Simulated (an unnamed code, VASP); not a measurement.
# WS2: VASP beside the unnamed code

Aim: how closely do two programs agree when they are given the same cell, functional and k mesh? The structure shown is the start of the unnamed-code relaxation below; VASP solves that cell, so the two are compared at the walk's first step.

Program: the unnamed code. Level of theory: plane waves, with VASP 6.6.1 beside it; PBEsol, PBE and LDA. Results are calculated unless marked as measured.

## 1. The starting structure

The cell holds 3 atoms: 2 S and 1 W. Cell: a = 3.153 Å, b = 3.153 Å, c = 19.142 Å, α = 90.0°, β = 90.0°, γ = 120.0°. It derives from WS2. Vacuum lies along c.

## 2. The unnamed code: relaxation, PBEsol

The unnamed code runs on its default PAW (the set named soft_2) files.

The two programs are compared at the cell with which this relaxation starts, whose forces are those of its first step.

Contents of input.yaml:

```yaml
crystal:
  lattice:
    - [3.153199436, 0.0, 0.0]
    - [-1.576599718, 2.730750814, 0.0]
    - [0.0, 0.0, 19.142365]
  atoms:
    - { symbol: S, position: [0.666666667, 0.333333333, 0.582078808] }
    - { symbol: W, position: [0.333333333, 0.666666667, 0.5] }
    - { symbol: S, position: [0.666666667, 0.333333333, 0.417921192] }
kpoints:
  mp_grid: { grid: [12, 12, 1] }
scf:
  occupations: { method: fermi_dirac, width: 0.02 }
  n_extra_bands: 8
hamiltonian:
  xc: pbesol
  pseudopotentials: { kind: paw }
output:
  forces: true
  write_potential: true
  volumetric_format: []
relax:
  f_tol: 0.01
  max_steps: 40
  cell: { fix: [c, alpha, beta] }
```

The run is started by

```sh
$ dft run input.yaml --threads 4 --pin off --max-ram 8192MiB --backend cpu --events-out ev --progress --plain --runs-dir out
```

Numbers of over 12 decimals in the logs are rounded to 6 here.

Output:

```text
scf.n_extra_bands = 8 over 13 filled bands (N_el = 26.0): the run solves 21 bands
Engine: dft, x86_64-unknown-linux-gnu
Pseudopotentials: kind: paw
Pseudopotential: S, paw, valence charge 6, recommended cutoff 420 eV (normal), S.paw
Pseudopotential: W, paw, valence charge 14, recommended cutoff 420 eV (normal), W.paw
Functional definition: PBEsol
  exchange = pbesol_x
  correlation = pbesol_c
Crystal: 3 atoms, lattice volume = 164.827 Å³
Basis set: ecut = 420 eV, 3195 PW (Γ), exchange–correlation on 48×48×256 points (8 copies of the dense FFT grid, shifted against one another)
Bands: 21, of which v1, the nominal top of the filled ones, is band 13 counted from 1 (12 counted from 0)
Symmetry: 12 space group operations
Space group: P-6m2 (ITA 187), of the structure as read, at distance tolerance 5.5e-5 Å
k-points: 19 of 144 (time reversal used)
Non-local potential: S, projectors of the file, l = 0: 2, l = 1: 2, l = 2: 2
Non-local potential: W, projectors of the file, l = 0: 3, l = 1: 2, l = 2: 2, l = 3: 1
PAW form: soft (Blöchl's): semilocal exchange-correlation on the pseudo side does not see the compensation charge
PAW frozen core: S, regenerated for the run's functional, and the local potential with it (the file was generated under x = pbe(κ = 0.804, μ = 0.219515), c = pbe(β = 0.066725))
PAW frozen core: W, regenerated for the run's functional, and the local potential with it (the file was generated under x = pbe(κ = 0.804, μ = 0.219515), c = pbe(β = 0.066725))
PAW one-centre angular grid: S, 110 points (default); XC on 64 Gauss nodes
PAW one-centre angular grid: W, 590 points (default); XC on 64 Gauss nodes
Initial density: superposition of atomic densities (neutral atoms: chi_scale 0, normalization atom), corrected by the library's trained network
Initial wavefunctions: pseudopotential atomic-orbital guess
Functional: x = pbesol(κ = 0.804, μ = 0.123457), c = pbesol(β = 0.046)
SCF iter   1: F=—  HF=-12029.063060 eV  |F-HF|=—  |Δ(HF+E_count)|=         —  Δρ=5.37e-3  dr2=1.10e-1  ethr=1.77e-3  ⟨swp⟩=9.5  Hψ=2824  notcnv=0
preconditioner: auto → none  [insulator: Δε(μ)=1.902 eV  Ē_g=10.810 eV  σ=0.020 eV  W_gap=1.00  n_scr=12 (ndim 8)  ℏωp=12.3 eV  f_vac=0.649  D(μ)=0.00/eV (n_scr^D=0)  ε∞_Penn≈2.3]
SCF iter   2: F=—  HF=-12029.110355 eV  |F-HF|=—  |Δ(HF+E_count)|=   4.73e-2  Δρ=7.78e-3  dr2=3.77e-1  ethr=4.25e-4  ⟨swp⟩=3.7  Hψ=897  notcnv=0  defer=68  recentre
SCF iter   3: F=—  HF=-12029.049794 eV  |F-HF|=—  |Δ(HF+E_count)|=   6.06e-2  Δρ=1.91e-3  dr2=4.44e-3  ethr=4.25e-4  ⟨swp⟩=3.0  Hψ=610  notcnv=0  defer=68
SCF iter   4: F=—  HF=-12029.052939 eV  |F-HF|=—  |Δ(HF+E_count)|=   3.14e-3  Δρ=4.45e-4  dr2=2.03e-4  ethr=1.71e-5  ⟨swp⟩=2.1  Hψ=743  notcnv=0  defer=68
SCF iter   5: F=—  HF=-12029.053101 eV  |F-HF|=—  |Δ(HF+E_count)|=   1.62e-4  Δρ=1.54e-4  dr2=1.74e-5  ethr=7.79e-7  ⟨swp⟩=2.3  Hψ=552  notcnv=0  defer=68
SCF iter   6: F=—  HF=-12029.053050 eV  |F-HF|=—  |Δ(HF+E_count)|=   5.09e-5  Δρ=3.24e-5  dr2=2.05e-6  ethr=6.69e-8  ⟨swp⟩=2.8  Hψ=694  notcnv=0  defer=68
SCF iter   7: F=-12029.053049 eV  HF=-12029.053050 eV  |F-HF|=3.59e-8  |Δ(HF+E_count)|=   6.98e-7  Δρ=6.65e-6  dr2=8.60e-8  ethr=3.85e-10  ⟨swp⟩=10.3  Hψ=2961  notcnv=0
SCF 1 converged in 7 iterations: F = -12029.053049 eV  dr2 = 8.60e-8
  greatest PAW one-centre occupation: 1.000 electrons in one spin orbital (limit 2), on the W atom at site 1 (counted from 0), in its partial waves of l = 0
relax step   1: F+E_penalty+E_count = -12029.05304948 eV  Δ(F+E_penalty+E_count) = +0.000e0 eV  max|allowed force component| = 1.431e-1 eV/Å  Δτ_max = 0.0000 Å  P = -0.405 GPa  Ω = 164.827 Å³  fix = [c, alpha, beta]  reactions: c -0.437 GPa  (7 SCF iters, dr2 threshold 1.00e-7 eV, accepted)
[...]
relax step   2: F+E_penalty+E_count = -12029.05454295 eV  Δ(F+E_penalty+E_count) = -1.493e-3 eV  max|allowed force component| = 4.526e-2 eV/Å  Δτ_max = 0.0058 Å  P = +0.122 GPa  Ω = 163.834 Å³  energy of the carried Pulay correction = +5.165e-5 eV  fix = [c, alpha, beta]  reactions: c +0.139 GPa  (5 SCF iters, dr2 threshold 3.00e-7 eV, accepted)
[...]
relax step   3: F+E_penalty+E_count = -12029.05467227 eV  Δ(F+E_penalty+E_count) = -1.293e-4 eV  max|allowed force component| = 2.275e-3 eV/Å  Δτ_max = 0.0016 Å  P = -0.001 GPa  Ω = 164.029 Å³  energy of the carried Pulay correction = +4.148e-5 eV  fix = [c, alpha, beta]  reactions: c -0.007 GPa  (4 SCF iters, dr2 threshold 1.28e-7 eV, accepted)
[...]
relax step   4: F+E_penalty+E_count = -12029.05462993 eV  Δ(F+E_penalty+E_count) = +4.234e-5 eV  max|allowed force component| = 2.328e-3 eV/Å  Δτ_max = 0.0000 Å  P = -0.001 GPa  Ω = 164.029 Å³  fix = [c, alpha, beta]  reactions: c -0.007 GPa  stress off target by 1.62e-3 GPa on what of the cell is left free  SCF on the basis re-selected at this cell (its energy is not comparable with the rows above)  (6 SCF iters)
basis re-selected at this cell: Δ(F+E_penalty+E_count) = +4.234e-5 eV, ΔP = -0.000 GPa vs the last step (what re-selecting the basis moved, of the pressure what is left beyond the Pulay correction that the steps carried, after the strain that the cell walked since its last selection, with what the two solves' SCF thresholds leave and, on support functions, any second-order correction that the steps lacked; it is no m [...]
SCF converged after 6 iterations
Free energy (F): -12029.054630 eV
Harris-Foulkes:  -12029.054630 eV  (|F-HF|=1.82e-11)
Internal energy: -12029.054630 eV  (E = F + TS)
E sigma→0 (E₀):  -12029.054630 eV
Fermi energy:    0.654231 eV
--- Per-component energies (eV) ---
  E_band       = -482.164014
  E_kinetic    = 666.959600
  E_local      = -15121.301357  (includes V_loc(G=0)·N_el)
  E_nonlocal   = 60.299610
  E_hartree    = 7232.084905
  E_xc         = -458.642836
  E_vxc        = -414.869348  (∫ρ·V_xc dr)
  E_paw        = -9604.534426  (= ΣΔE_a)
  E_vpaw       = -137.422313  (= ΣTr[D̂ρ^β])
  E_aug_tail   = -0.000066  (compensation charges beyond the density's cutoff)
  E_ewald      = 5195.734250
  E_core_change = 0.345691  (= ΣΔE_core)
  E_smearing   = -0.000000  (= −TS)
  E_closure    = 0.000000  (closes the sum)
  Σ components = -12029.054630   (vs F -12029.054630, Δ=0.00e0)
--- Forces (eV/Å), atoms counted from 1 ---
  atom   1  S      0.00000000     0.00000000    -0.00232763
  atom   2  W      0.00000000     0.00000000     0.00000000
  atom   3  S      0.00000000     0.00000000     0.00232763
  max |Σ_I F_I| component: 2.08e-17 eV/Å
--- Stress (GPa, compression-positive) ---
        0.001616       0.000000       0.000000
        0.000000       0.001616       0.000000
        0.000000       0.000000      -0.007044
  P = ⅓ Tr σ = -0.0013 GPa (-0.013 kbar)
--- Band table (eV; the first three rows and the last of 19) ---
  k-point 0: bands = [... 9 lower, -2.4961, -1.8822, -1.8822, -0.4408, 2.6766, 2.6766, 2.8538, 2.8538, ... 4 higher]
  k-point 1: bands = [... 9 lower, -2.8893, -2.0717, -1.6980, -0.4896, 2.5405, 2.5655, 2.7430, 2.9005, ... 4 higher]
  k-point 2: bands = [... 9 lower, -2.7187, -2.5113, -1.7007, -0.7357, 2.0807, 2.5050, 2.5699, 3.4103, ... 4 higher]
  k-point 18: bands = [... 9 lower, -4.2115, -3.6221, -2.7135, -0.3140, 1.6233, 2.9889, 3.8504, 5.4528, ... 4 higher]
--- Relaxed structure (3 steps of the walk, 3 accepted, 1 SCFs on fresh bases) ---
  F+E_penalty+E_count = -12029.05462993 eV   max|allowed force component| = 2.328e-3 eV/Å   (the final SCF, on the basis selected at the relaxed cell)
  cell:  # Å, volume = 164.0290 Å³
    - [3.145555, 0.0, 0.0]
    - [-1.572777, 2.724130, 0.0]
    - [0.0, 0.0, 19.142365]
  atoms:
    - { symbol: S, position: [0.666667, 0.333333, 0.581860] }
    - { symbol: W, position: [0.333333, 0.666667, 0.500000] }
    - { symbol: S, position: [0.666667, 0.333333, 0.418140] }
```

Wall time 4.6 s (4 threads of Intel Xeon at 2.80GHz (Skylake/Cascade Lake), shared host); peak memory 0.54 GiB.

## 3. VASP: single point, PBEsol, start cell

The same cell, functional, mesh and smearing now go to VASP, with its own data sets.

Lines of VASP's logs that name or quote its potential files are left out.

Contents of INCAR:

```
SYSTEM = WS2
PREC = Accurate
ENCUT = 520
EDIFF = 1E-06
NELM = 120
ISMEAR = -1
SIGMA = 0.02
LREAL = .FALSE.
ALGO = Normal
GGA = PS
NBANDS = 15
LASPH = .TRUE.
LORBIT = 11
LWAVE = .FALSE.
LCHARG = .FALSE.
ISIF = 2
GGA_COMPAT = .FALSE.
EFERMI = MIDGAP
KPAR = 2
```

Contents of POSCAR:

```
WS2
1.0
    3.1531990000      0.0000000000      0.0000000000
   -1.5766000000      2.7307510000      0.0000000000
    0.0000000000      0.0000000000     19.1423650000
S W
2 1
Direct
    0.6666668171      0.3333332113      0.5820788079
    0.6666668171      0.3333332113      0.4179211921
    0.3333335001      0.6666667887      0.5000000261
```

Contents of KPOINTS:

```
Automatic mesh
0
Gamma
12 12 1
0 0 0
```

Potentials, in the order of the species: S and W (PBE family, release 64).

The run is started by

```sh
$ mpirun -np 2 vasp_std
```

Output:

```text
[banner, memory and clock lines left out]
running    2 mpi-ranks, on    1 nodes
 distrk:  each k-point on    1 cores,    2 groups
 distr:  one band on    1 cores,    1 groups

 POSCAR found type information on POSCAR S W
 POSCAR found :  2 types and       3 ions
|                                                                             |
|               ----> ADVICE to this user running VASP <----                  |
|                                                                             |
|     You enforced a specific xc type in the INCAR file but a different       |
|     [... a line on the potential file left out ...]
|     I HOPE YOU KNOW WHAT YOU ARE DOING!                                     |
|                                                                             |

 LDA part: xc-table for (Slater+PW92), standard interpolation
 POSCAR, INCAR and KPOINTS ok, starting setup
 FFT: planning ... GRIDC
 FFT: planning ... GRID_SOFT
 FFT: planning ... GRID
 WAVECAR not read
 entering main loop
       N       E                     dE             d eps       ncg     rms          rms(c)
DAV:   1     0.125082989966E+03    0.12508E+03   -0.63620E+03   570   0.904E+02
DAV:   2    -0.121084756795E+02   -0.13719E+03   -0.12686E+03   902   0.185E+02
DAV:   3    -0.263634332701E+02   -0.14255E+02   -0.14088E+02   780   0.684E+01
DAV:   4    -0.266611917768E+02   -0.29776E+00   -0.29666E+00   718   0.119E+01
DAV:   5    -0.266694305370E+02   -0.82388E-02   -0.82350E-02   834   0.190E+00    0.288E+01
DAV:   6    -0.255322887580E+02    0.11371E+01   -0.29838E+00   862   0.124E+01    0.126E+01
DAV:   7    -0.253817911800E+02    0.15050E+00   -0.10572E+00   710   0.808E+00    0.598E+00
DAV:   8    -0.253093868227E+02    0.72404E-01   -0.15310E-01   738   0.341E+00    0.927E-01
DAV:   9    -0.253078299623E+02    0.15569E-02   -0.27939E-02   822   0.115E+00    0.455E-01
DAV:  10    -0.253060990908E+02    0.17309E-02   -0.72595E-03   780   0.603E-01    0.195E-01
DAV:  11    -0.253060932427E+02    0.58481E-05   -0.57113E-04   759   0.196E-01    0.716E-02
DAV:  12    -0.253059418926E+02    0.15135E-03   -0.36963E-04   780   0.119E-01    0.478E-02
DAV:  13    -0.253059879968E+02   -0.46104E-04   -0.51984E-05   752   0.467E-02    0.251E-02
DAV:  14    -0.253062337383E+02   -0.24574E-03   -0.41524E-05   640   0.348E-02    0.298E-02
DAV:  15    -0.253062755994E+02   -0.41861E-04   -0.95461E-06   731   0.178E-02    0.603E-03
DAV:  16    -0.253063098477E+02   -0.34248E-04   -0.57087E-06   633   0.111E-02    0.958E-03
DAV:  17    -0.253063148463E+02   -0.49986E-05   -0.69689E-07   646   0.413E-03    0.183E-03
DAV:  18    -0.253063312902E+02   -0.16444E-04   -0.13757E-06   664   0.408E-03    0.232E-03
DAV:  19    -0.253063374856E+02   -0.61954E-05   -0.10489E-07   663   0.167E-03    0.106E-03
DAV:  20    -0.253063523320E+02   -0.14846E-04   -0.99131E-07   585   0.316E-03    0.117E-03
DAV:  21    -0.253063539515E+02   -0.16194E-05   -0.56553E-08   663   0.126E-03    0.463E-04
DAV:  22    -0.253063552365E+02   -0.12850E-05   -0.49889E-08   488   0.672E-04    0.158E-04
DAV:  23    -0.253063556242E+02   -0.38771E-06   -0.18830E-08   572   0.396E-04
   1 F= -.25306356E+02 E0= -.25306356E+02  d E =-.403818E-22
```

OUTCAR, selected parts (step 3):

```text
ion  position               nearest neighbor table
   1  0.667  0.333  0.582-   3 2.40   3 2.40   3 2.40
   2  0.667  0.333  0.418-   3 2.40   3 2.40   3 2.40
   3  0.333  0.667  0.500-   1 2.40   1 2.40   2 2.40   2 2.40   1 2.40   2 2.40

  LATTYP: Found a hexagonal cell.
 ALAT       =     3.1531990000
 C/A-ratio  =     6.0707760595

 Subroutine GETGRP returns: Found 12 space group operations
 (whereof 12 operations were pure point group operations)

The static configuration has the point symmetry D_3h.

 Found     19 irreducible k-points:

   k-points           NKPTS =     19   k-points in BZ     NKDIM =     19   number of bands    NBANDS=     15

   dimension x,y,z NGX =    24 NGY =   24 NGZ =  144
   dimension x,y,z NGXF=    48 NGYF=   48 NGZF=  288

   ENCUT  =  520.0 eV  38.22 Ry    6.18 a.u.   5.86  5.86 35.59*2*pi/ulx,y,z

   NELECT =      18.0000    total number of electrons

 k-points in reciprocal lattice and weights: Automatic mesh
   0.00000000  0.00000000  0.00000000       0.007
   0.08333333 -0.00000000  0.00000000       0.042
   0.16666667 -0.00000000  0.00000000       0.042
   0.25000000 -0.00000000  0.00000000       0.042
   0.33333333 -0.00000000  0.00000000       0.042
   0.41666667 -0.00000000  0.00000000       0.042
   0.50000000 -0.00000000  0.00000000       0.021
   0.08333333  0.08333333  0.00000000       0.042
   0.16666667  0.08333333  0.00000000       0.083
[...]
0.33333333  0.25000000  0.00000000       0.083
   0.33333333  0.33333333  0.00000000       0.014

 average (electrostatic) potential at core
       1 -93.4607       2 -93.4606       3 -47.3448

 E-fermi :  -1.0814

 k-point     1 :       0.0000    0.0000    0.0000
  band No.  band energies     occupation
    ...
      5      -4.8700      2.00000
      6      -4.2153      2.00000
      7      -3.5947      2.00000
      8      -3.5947      2.00000
      9      -2.1838      2.00000
     10       0.9325      0.00000
     11       0.9325      0.00000
     12       1.0915      0.00000
     13       1.0915      0.00000
     14       3.0642      0.00000
    ...

 k-point     2 :       0.0833   -0.0000    0.0000
  band No.  band energies     occupation
    ...
      5      -4.7521      2.00000
      6      -4.5968      2.00000
      7      -3.7824      2.00000
      8      -3.4225      2.00000
      9      -2.2332      2.00000
     10       0.7841      0.00000
     11       0.8201      0.00000
     12       0.9826      0.00000
     13       1.1509      0.00000
     14       3.3356      0.00000
    ...

 k-point     3 :       0.1667   -0.0000    0.0000
  band No.  band energies     occupation
    ...
      5      -5.2508      2.00000
      6      -4.4268      2.00000
      7      -4.2186      2.00000
      8      -3.4360      2.00000
      9      -2.4776      2.00000
     10       0.3340      0.00000
     11       0.7472      0.00000
     12       0.8213      0.00000
     13       1.6475      0.00000
     14       3.8050      0.00000
    ...

  Total       -0.5609482     -0.5609485     -0.5494506      0.0000001     -0.0000000     -0.0000000
  in kB       -5.4526083     -5.4526106     -5.3408475      0.0000010     -0.0000000     -0.0000000
  external PRESSURE =      -5.4153555 kB  Pullay stress =       0.0000000 kB

  energy-cutoff  :      520.00
  volume of cell :      164.83
      direct lattice vectors                 reciprocal lattice vectors
     3.153199000  0.000000000  0.000000000     0.317138246  0.183099872  0.000000000
    -1.576600000  2.730751000  0.000000000     0.000000000  0.366199628  0.000000000
     0.000000000  0.000000000 19.142365000     0.000000000  0.000000000  0.052240149

 POSITION                                       TOTAL-FORCE (eV/Angst)
 -----------------------------------------------------------------------------------
      1.57660      0.91025     11.14236        -0.000000     -0.000000     -0.166883
      1.57660      0.91025      8.00000         0.000000      0.000000      0.166883
      0.00000      1.82050      9.57118         0.000000     -0.000000      0.000000
 -----------------------------------------------------------------------------------
    total drift:                               -0.000710      0.000353     -0.000141

  FREE ENERGIE OF THE ION-ELECTRON SYSTEM (eV)
  ---------------------------------------------------
  free  energy   TOTEN  =       -25.3063556242 eV

  energy  without entropy=      -25.3063556242  energy(sigma->0) =      -25.30635562

 total charge
# of ion       s       p       d       tot
------------------------------------------
    1        1.353   2.345   0.000   3.698
    2        1.353   2.345   0.000   3.698
    3        0.565   0.721   4.296   5.582
--------------------------------------------------
tot          3.270   5.412   4.296  12.978

[... 3 further parts left out ...]
```

## 4. Differences

Known differences besides the potentials themselves: the data sets hold 26 valence electrons in the unnamed code (on its default PAW (the set named soft_2) files) and 18 in VASP; the cutoff is 420 eV in the unnamed code and 520 eV in VASP; the unnamed code makes its cores anew for this functional, VASP keeps those of its PBE data sets. Total energies have different zeros and are not compared.

Forces (eV/Å; atoms numbered as in POSCAR):

| atom | unnamed code x, y, z | VASP x, y, z |
| --- | --- | --- |
| S1 | 0.000, 0.000, -0.143 | 0.000, 0.000, -0.167 |
| S2 | 0.000, 0.000, 0.143 | 0.000, 0.000, 0.167 |
| W3 | 0.000, 0.000, 0.000 | 0.000, 0.000, 0.000 |

The forces differ by 11 meV/Å r.m.s., which is 14.2 % of the r.m.s. force of 0.079 eV/Å (both taken over all components). Where the cell holds vacuum, a pressure given here is an average over it and none of the material.

## 5. The unnamed code: relaxation, PBE

The two programs are compared at the cell with which this relaxation starts, whose forces are those of its first step.

The structure compared here is the start of the unnamed-code relaxation; VASP solves that cell, so the two are compared at the walk's first step.

input.yaml: that of step 2 with these lines changed.

```diff
@@ -15,3 +15,3 @@
 hamiltonian:
-  xc: pbesol
+  xc: pbe
   pseudopotentials: { kind: paw }
```

The run is started by

```sh
$ dft run input.yaml --threads 4 --pin off --max-ram 8192MiB --backend cpu --events-out ev --progress --plain --runs-dir out
```

Output:

```text
[...]
Crystal: 3 atoms, lattice volume = 164.827 Å³
Basis set: ecut = 420 eV, 3195 PW (Γ), exchange–correlation on 48×48×256 points (8 copies of the dense FFT grid, shifted against one another)
Bands: 21, of which v1, the nominal top of the filled ones, is band 13 counted from 1 (12 counted from 0)
Symmetry: 12 space group operations
[...]
--- Relaxed structure (3 steps of the walk, 3 accepted, 1 SCFs on fresh bases) ---
[...]
cell:  # Å, volume = 168.4889 Å³
    - [3.188031, 0.0, 0.0]
    - [-1.594016, 2.760916, 0.0]
    - [0.0, 0.0, 19.142365]
  atoms:
    - { symbol: S, position: [0.666667, 0.333333, 0.582076] }
    - { symbol: W, position: [0.333333, 0.666667, 0.500000] }
    - { symbol: S, position: [0.666667, 0.333333, 0.417924] }
[key lines of the parts left out:]
SCF converged after 8 iterations
Free energy (F): -12191.436969 eV
Fermi energy:    0.497803 eV
P = ⅓ Tr σ = -0.0183 GPa (-0.183 kbar)
```

Wall time 5 s (4 threads of Intel Xeon at 2.80GHz (Skylake/Cascade Lake), shared host); peak memory 0.53 GiB.

[end of part 1 of 2]

[Lines on the potential files, build, host, timing and source positions are cut from VASP's logs without a mark.]

[Logs are printed without paths, hosts, clocks, repeated set-up lines and the standing remarks that a program may print on its own settings, such as how far it seeks lower states.]

[Hosts, paths, dates, database ids (printed as entryN), source tags and the programs' standing remarks are cut or masked in the printed files.]

[VASP runs that did not converge can be left out without a line of their own.]
